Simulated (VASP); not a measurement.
# Ir3O in VASP: notebook

Ir3O is run at these levels: PBE; tasks: relaxation of the atoms.

Program: VASP 6.6.1. These are calculated values, not measurements. Logs are shortened: lines on timing, memory, paths and dates and some standing lists are left out, and cuts for length are marked.

### 1 The cell of the first run

The cell holds a slab with vacuum, 4 atoms: a = 2.737 Å, b = 2.737 Å, c = 19.843 Å, α = 90.00°, β = 90.00°, γ = 120.00°.

### 2 Relaxation of the atoms, PBE

Contents of INCAR:

```
SYSTEM = Ir3O
ALGO = Normal ; DIPOL = 0.5 0.5 0.352
EDIFF = 1E-6 ; EDIFFG = -0.025
ENCUT = 520 ; GGA = PE
IBRION = 2 ; IDIPOL = 3
ISIF = 2 ; ISMEAR = 0
LASPH = .TRUE. ; LCHARG = .FALSE.
LDIPOL = .TRUE. ; LREAL = .FALSE.
LWAVE = .FALSE. ; NELM = 60
NSW = 36 ; PREC = Accurate
SIGMA = 0.1
```

Contents of KPOINTS:

```
k-points
0
G
  12 12 1
  0 0 0
```

Contents of POSCAR:

```
Ir3O
1.0
    2.7367600872      0.0000000000      0.0000000000
   -1.3683800436      2.3701037596      0.0000000000
    0.0000000000      0.0000000000     19.8425800730
Ir O
3 1
Selective dynamics
Direct
    0.6666666667      0.3333333333      0.2015866881  F F F
    0.3333333333      0.6666666667      0.3110139949  F F F
    0.0000000000      0.0000000000      0.4204382718  F F F
    0.6666666667      0.3333333333      0.4739929746  F F T
```

Potentials or basis: VASP PAW PBE potentials, release 64 (Ir, O).

Command:

```sh
$ cat potpaw_PBE.64/Ir/POTCAR potpaw_PBE.64/O/POTCAR > POTCAR
$ mpirun -np 1 vasp_std > vasp.out
```

OUTCAR:

```text
SYSTEM = Ir3O
   EDIFF = 1E-6
   EDIFFG = -0.025
   ENCUT = 520
   GGA = PE
   IBRION = 2
   ISIF = 2
   ISMEAR = 0
   LASPH = .TRUE.
   LREAL = .FALSE.
   NELM = 60
   NSW = 36
   PREC = Accurate

 ion  position               nearest neighbor table
   1  0.667  0.333  0.202-   2 2.69   2 2.69   2 2.69
   2  0.333  0.667  0.311-   3 2.69   3 2.69   3 2.69   1 2.69   1 2.69   1 2.69
   3  0.000  0.000  0.420-   4 1.90   4 1.90   4 1.90   2 2.69   2 2.69   2 2.69
   4  0.667  0.333  0.474-   3 1.90   3 1.90   3 1.90

  LATTYP: Found a hexagonal cell.
 ALAT       =     2.7367600872
 C/A-ratio  =     7.2503907689

  Lattice vectors:

 A1 = (   2.7367600872,   0.0000000000,   0.0000000000)
 A2 = (  -1.3683800436,   2.3701037596,   0.0000000000)
 A3 = (   0.0000000000,   0.0000000000,  19.8425800730)

Analysis of symmetry for initial positions (statically):
=====================================================================
 Subroutine PRICEL returns:
 Original cell was already a primitive cell.

 Routine SETGRP: Setting up the symmetry group for a
 hexagonal supercell.

 Subroutine GETGRP returns: Found  6 space group operations
 (whereof  6 operations were pure point group operations)
 out of a pool of 24 trial point group operations.

The static configuration has the point symmetry C_3v.

Analysis of symmetry for dynamics (positions and initial velocities):
=====================================================================
 Subroutine PRICEL returns:
 Original cell was already a primitive cell.

 Routine SETGRP: Setting up the symmetry group for a
 hexagonal supercell.

 Subroutine GETGRP returns: Found  6 space group operations
 (whereof  6 operations were pure point group operations)
 out of a pool of 24 trial point group operations.

The dynamic configuration has the point symmetry C_3v.

Analysis of constrained symmetry for selective dynamics:
=====================================================================
 Subroutine PRICEL returns:
 Original cell was already a primitive cell.

 Routine SETGRP: Setting up the symmetry group for a
 hexagonal supercell.

 Subroutine GETGRP returns: Found  6 space group operations
 (whereof  6 operations were pure point group operations)
 out of a pool of 24 trial point group operations.

The constrained configuration has the point symmetry C_3v.

 Subroutine INISYM returns: Found  6 space group operations
 (whereof  6 operations are pure point group operations),
 and found     1 'primitive' translations

----------------------------------------------------------------------------------------

                                     Primitive cell

  volume of cell :     128.7070

  direct lattice vectors                    reciprocal lattice vectors
     2.736760087  0.000000000  0.000000000     0.365395566  0.210961228  0.000000000
    -1.368380044  2.370103760  0.000000000     0.000000000  0.421922456  0.000000000
     0.000000000  0.000000000 19.842580073     0.000000000  0.000000000  0.050396672

  length of vectors
     2.736760087  2.736760087 19.842580073     0.421922456  0.421922456  0.050396672

  position of ions in fractional coordinates (direct lattice)
     0.666666667  0.333333333  0.201586688
     0.333333333  0.666666667  0.311013995
     0.000000000  0.000000000  0.420438272
     0.666666667  0.333333333  0.473992975

  ion indices of the primitive-cell ions
   primitive index   ion index
                 1           1
                 2           2
                 3           3
                 4           4

----------------------------------------------------------------------------------------

 KPOINTS: k-points

Automatic generation of k-mesh.
 Grid dimensions read from file:
 generate k-points for:   12   12    1

 Generating k-lattice:

  Cartesian coordinates                     Fractional coordinates (reciprocal lattice)
     0.030449630  0.017580102  0.000000000     0.083333333  0.000000000  0.000000000
     0.000000000  0.035160205  0.000000000     0.000000000  0.083333333  0.000000000
     0.000000000  0.000000000  0.050396672     0.000000000  0.000000000  1.000000000

  Length of vectors
     0.035160205  0.035160205  0.050396672

  Shift w.r.t. Gamma in fractional coordinates (k-lattice)
     0.000000000  0.000000000  0.000000000

 Subroutine IBZKPT returns following result:
 ===========================================

 Found     19 irreducible k-points:

 Following reciprocal coordinates:
            Coordinates               Weight
  0.000000  0.000000  0.000000      1.000000
  0.083333 -0.000000  0.000000      6.000000
  0.166667 -0.000000  0.000000      6.000000
  0.250000 -0.000000  0.000000      6.000000
  0.333333 -0.000000  0.000000      6.000000
  0.416667 -0.000000  0.000000      6.000000
[... 11 lines left out ...]
  0.333333  0.250000  0.000000     12.000000
  0.333333  0.333333  0.000000      2.000000
   k-points           NKPTS =     19   k-points in BZ     NKDIM =     19   number of bands    NBANDS=     20
   number of dos      NEDOS =    301   number of ions     NIONS =      4
   total plane-waves  NPLWV =  60000
   dimension x,y,z NGX =    20 NGY =   20 NGZ =  150
   dimension x,y,z NGXF=    40 NGYF=   40 NGZF=  300
   ions per type =               3   1
   NGX,Y,Z   is equivalent  to a cutoff of  12.15, 12.15, 12.57 a.u.
   NGXF,Y,Z  is equivalent  to a cutoff of  24.30, 24.30, 25.13 a.u.
 SYSTEM =  Ir3O
   PREC   = accura    normal or accurate (medium, high low for compatibility)
   ISTART =      0    job   : 0-new  1-cont  2-samecut
   ICHARG =      2    charge: 1-file 2-atom 10-const
   ISPIN  =      1    spin polarized calculation?
   LNONCOLLINEAR =      F non collinear calculations
   LSORBIT =      F    spin-orbit coupling
   LASPH  =      T    aspherical Exc in radial PAW
   ENCUT  =  520.0 eV  38.22 Ry    6.18 a.u.   5.09  5.09 36.89*2*pi/ulx,y,z
   NELM   =     60;   NELMIN=  2; NELMDL= -5     # of ELM steps
   EDIFF  = 0.1E-05   stopping-criterion for ELM
   LREAL  =      F    real-space projection
   EDIFFG = -.3E-01   stopping-criterion for IOM
   NSW    =     36    number of steps for IOM
   IBRION =      2    ionic relax: 0-MD 1-quasi-New 2-CG
   NFREE  =      1    steps in history (QN), initial steepest desc. (CG)
   ISIF   =      2    stress and relaxation
   ISYM   =      2    0-nonsym 1-usesym 2-fastsym
   POTIM  = 0.5000    time-step for ionic-motion
   TEBEG  =    0.0;   TEEND  =   0.0 temperature during run
   PSTRESS=    0.0 pullay stress
   NELECT =      33.0000    total number of electrons
   NUPDOWN=      -1.0000    fix difference up-down
   EMIN   =  10.00;   EMAX   =-10.00  energy-range for DOS
   EFERMI =   0.00;   METHOD = LEGACY
   ISMEAR =     0;   SIGMA  =   0.10  broadening in eV -4-tet -1-fermi 0-gaus
   EFERMI_NEDOS =   21; number of points for ismear=-14 and -15
   IALGO  =     38    algorithm
   IMIX   =      4    mixing-type and parameters
     AMIX     =   0.40;   BMIX     =  1.00
     AMIX_MAG =   1.60;   BMIX_MAG =  1.00
  volume/ion in A,a.u.               =      32.18       217.14
  Fermi-wavevector in a.u.,A,eV,Ry     =   1.040029  1.965370 14.716879  1.081660
  Thomas-Fermi vector in A             =   2.174586
   LORBIT       =      0    0 simple, 1 ext, 2 COOP (PROOUT), +10 PAW based schemes
   GGA     = PE    functional components
   LHFCALC =     F    Hartree Fock is set to
   AEXX    =    0.0000 exact exchange contribution
   IVDW    =     0    specifies the selected vdW correction
   LEPSILON=     F    determine dielectric tensor
   LRPA    =     F    only Hartree local field effects (RPA)
 conjugate gradient relaxation of ions
 non-spin polarized calculation
 Gauss-broadening in eV      SIGMA  =   0.10
  energy-cutoff  :      520.00
  volume of cell :      128.71
 maximum number of plane-waves:      3499
   NGX = 11   NGY = 11   NGZ = 73

--------------------------------------- Ionic step        1  -------------------------------------------

 number of electron      32.9999997 magnetization

 Free energy of the ion-electron system (eV)
  ---------------------------------------------------
  ext. energy  EPLUGINS =         0.00000000
  ---------------------------------------------------
  free energy    TOTEN  =       -29.95760212 eV

  energy without entropy =      -29.94168715  energy(sigma->0) =      -29.94964464

 E-fermi :   0.3855     XC(G=0):  -5.9532

 val. band max:        0.3327574013   @ k =   0.4167   0.1667   0.0000
 cond. band min:       0.4332244190   @ k =   0.3333   0.3333   0.0000
 fundamental gap:      0.1004670177
 Fermi energy:         0.3854951468

 k-point     1 :       0.0000    0.0000    0.0000
  band No.  band energies     occupation
      1     -21.6606      2.00000
      2      -9.7361      2.00000
      3      -8.9548      2.00000
      4      -7.6454      2.00000
      5      -7.6454      2.00000
      6      -7.3586      2.00000
[... 12 lines left out ...]
     19       0.4401      0.43998
[... 444 lines left out ...]
  FREE ENERGIE OF THE ION-ELECTRON SYSTEM (eV)
  ---------------------------------------------------
  free  energy   TOTEN  =       -29.9576021179 eV

  energy  without entropy=      -29.9416871550  energy(sigma->0) =      -29.94964464

 dipolmoment           0.000000      0.000000     -0.057094 electrons x Angstroem

--------------------------------------- Ionic step        2  -------------------------------------------

 number of electron      32.9999998 magnetization

------------------------ aborting loop because EDIFF is reached ----------------------------------------

  FORCE on cell =-STRESS in cart. coord.  units (eV):
  Direction    XX          YY          ZZ          XY          YZ          ZX
  --------------------------------------------------------------------------------------
  -------------------------------------------------------------------------------------
  Total        2.0752631      2.0752631      3.1295977      0.0000000     -0.0000000      0.0000000
  in kB       25.8333969     25.8333969     38.9580194      0.0000000     -0.0000000      0.0000000
  external PRESSURE =      30.2082711 kB  Pullay stress =       0.0000000 kB
[... 23 lines left out ...]
  energy  without entropy=      -30.4780935868  energy(sigma->0) =      -30.49001046

--------------------------------------- Ionic step        3  -------------------------------------------

 number of electron      32.9999995 magnetization

 dipolmoment           0.000000      0.000000      0.038958 electrons x Angstroem

 Free energy of the ion-electron system (eV)
  ---------------------------------------------------
  ext. energy  EPLUGINS =         0.00000000
  ---------------------------------------------------
  free energy    TOTEN  =       -30.50388301 eV

  energy without entropy =      -30.47972403  energy(sigma->0) =      -30.49180352

 E-fermi :  -0.0626     XC(G=0):  -6.0577

 val. band max:       -0.0666912790   @ k =   0.4167   0.0833   0.0000
 cond. band min:      -0.0276980523   @ k =   0.3333   0.3333   0.0000
 fundamental gap:      0.0389932267
 Fermi energy:        -0.0625595329

 k-point     1 :       0.0000    0.0000    0.0000
  band No.  band energies     occupation
      1     -20.3794      2.00000
      2     -10.1928      2.00000
      3      -8.8614      2.00000
      4      -7.8045      2.00000
      5      -5.8841      2.00000
      6      -5.8841      2.00000
[... 12 lines left out ...]
     19      -0.1067      1.46755
[... 400 lines left out ...]
      6      -5.7937      2.00000
[... 12 lines left out ...]
     19       1.6031      0.00000
     20       5.9482      0.00000

------------------------ aborting loop because EDIFF is reached ----------------------------------------

 vacuum level on the upper side and lower side of the slab       (xc-potential included)         0.381        -0.720

  FORCE on cell =-STRESS in cart. coord.  units (eV):
  Direction    XX          YY          ZZ          XY          YZ          ZX
  --------------------------------------------------------------------------------------
  -------------------------------------------------------------------------------------
  Total        1.7405657      1.7405657      2.6817088      0.0000000     -0.0000000      0.0000000
  in kB       21.6669994     21.6669994     33.3825852      0.0000000     -0.0000000      0.0000000
  external PRESSURE =      25.5721947 kB  Pullay stress =       0.0000000 kB

 VOLUME and BASIS-vectors are now :
 -----------------------------------------------------------------------------
  energy-cutoff  :      520.00
  volume of cell :      128.71
      direct lattice vectors                 reciprocal lattice vectors
     2.736760087  0.000000000  0.000000000     0.365395566  0.210961228  0.000000000
    -1.368380044  2.370103760  0.000000000     0.000000000  0.421922456  0.000000000
     0.000000000  0.000000000 19.842580073     0.000000000  0.000000000  0.050396672
[... 10 lines left out ...]
  FREE ENERGIE OF THE ION-ELECTRON SYSTEM (eV)
  ---------------------------------------------------
  free  energy   TOTEN  =       -30.5038830089 eV

  energy  without entropy=      -30.4797240281  energy(sigma->0) =      -30.49180352

 reached required accuracy - stopping structural energy minimisation

 vacuum level on the upper side and lower side of the slab         6.497         5.329
```

Run time: 8 min. Hardware: 1 thread of AMD EPYC, shared host; peak memory 0.23 GiB.

Results:

| Quantity | Value |
| --- | --- |
| Free energy | -30.5039 eV |
| Energy gained by relaxing | 136.6 meV/atom |
| Ionic steps | 3 |

The path:
```tsv
step	energy change (eV)	largest force on free atoms (eV/Å)	pressure (GPa)
1	0.0000	4.8429	10.84
2	-0.5443	0.2411	3.02
3	-0.5463	0.0132	2.56
```

Final structure:
```cif
data_structure
_symmetry_space_group_name_H-M 'P 1'
_symmetry_Int_Tables_number 1
_cell_length_a 2.7368
_cell_length_b 2.7368
_cell_length_c 19.8426
_cell_angle_alpha 90.000
_cell_angle_beta 90.000
_cell_angle_gamma 120.000
_cell_volume 128.71
loop_
_atom_site_label
_atom_site_type_symbol
_atom_site_fract_x
_atom_site_fract_y
_atom_site_fract_z
_atom_site_occupancy
Ir1 Ir 0.66667 0.33333 0.20159 1
Ir2 Ir 0.33333 0.66667 0.31101 1
Ir3 Ir 0.00000 0.00000 0.42044 1
O1 O 0.66667 0.33333 0.48665 1
```

Caveat: the bands computed are all filled at some k points, so no gap is given; spin-orbit coupling is left out, which moves the levels of the heavy elements.

### 3 Relaxation of the atoms, PBE

Contents of INCAR:

```
PREC = Accurate ; ENCUT = 520
EDIFF = 1E-7 ; ISMEAR = 0
SIGMA = 0.1 ; LREAL = False
LASPH = True ; NELM = 60
ALGO = Normal ; ISIF = 2
LWAVE = False ; LCHARG = False
LDIPOL = True ; IDIPOL = 3
DIPOL = 0.5 0.5 0.365 ; GGA = PE
IBRION = 2 ; NSW = 36
EDIFFG = -0.025
```

Contents of KPOINTS:

```
Automatic mesh
0
Gamma
  12 12 1
```

POSCAR: that of step 2 with these lines changed.

```diff
@@ -12,2 +12,2 @@
     0.0000000000      0.0000000000      0.4204382718  F F F
-    0.6666666667      0.3333333333      0.4739929746  F F T
+    0.0000000000      0.0000000000      0.5252633496  F F T
```

Potentials or basis: VASP PAW PBE potentials, release 64 (Ir, O).

Command:

```sh
$ cat potpaw_PBE.64/Ir/POTCAR potpaw_PBE.64/O/POTCAR > POTCAR
$ mpirun -np 1 vasp_std > vasp.out
```

Run time: 8.2 min. Hardware: 1 thread of Oxide Virtual Turin-like, shared host; peak memory 0.23 GiB.

Results (log left out):

```
Free energy               : -30.3597 eV
Energy gained by relaxing : 228.2 meV/atom
Ionic steps               : 5
```

Step by step:
```tsv
step	energy change (eV)	largest force on free atoms (eV/Å)	pressure (GPa)
1	0.0000	4.3273	-4.75
2	-0.7819	2.5357	-1.86
3	-0.9057	0.7369	1.34
4	-0.9120	0.2165	0.48
5	-0.9127	0.0071	0.67
```

Final structure:
```
CELL_PARAMETERS angstrom
2.73676 0.00000 0.00000
-1.36838 2.37010 0.00000
0.00000 0.00000 19.84258
ATOMIC_POSITIONS crystal
Ir 0.66667 0.33333 0.20159
Ir 0.33333 0.66667 0.31101
Ir 0.00000 0.00000 0.42044
O 0.00000 0.00000 0.51004
```

Levels at points of the mesh, in eV from the Fermi level:
```tsv
k point	band 12	band 13	band 14	band 15	band 16	band 17	band 18	band 19	band 20
(0.00, 0.00, 0.00)	-2.98	-2.53	-2.53	-2.22	-0.95	-0.95	0.06	0.23	0.23
(0.50, 0.00, 0.00)	-1.45	-0.42	-0.41	0.77	0.88	1.19	1.46	1.55	2.22
```

Caveat: spin-orbit coupling is left out, which moves the levels of the heavy elements; an odd number of electrons without spin polarisation forces a metal; a magnetic or distorted state may lie lower.

(Continued in part 2 of 2.)
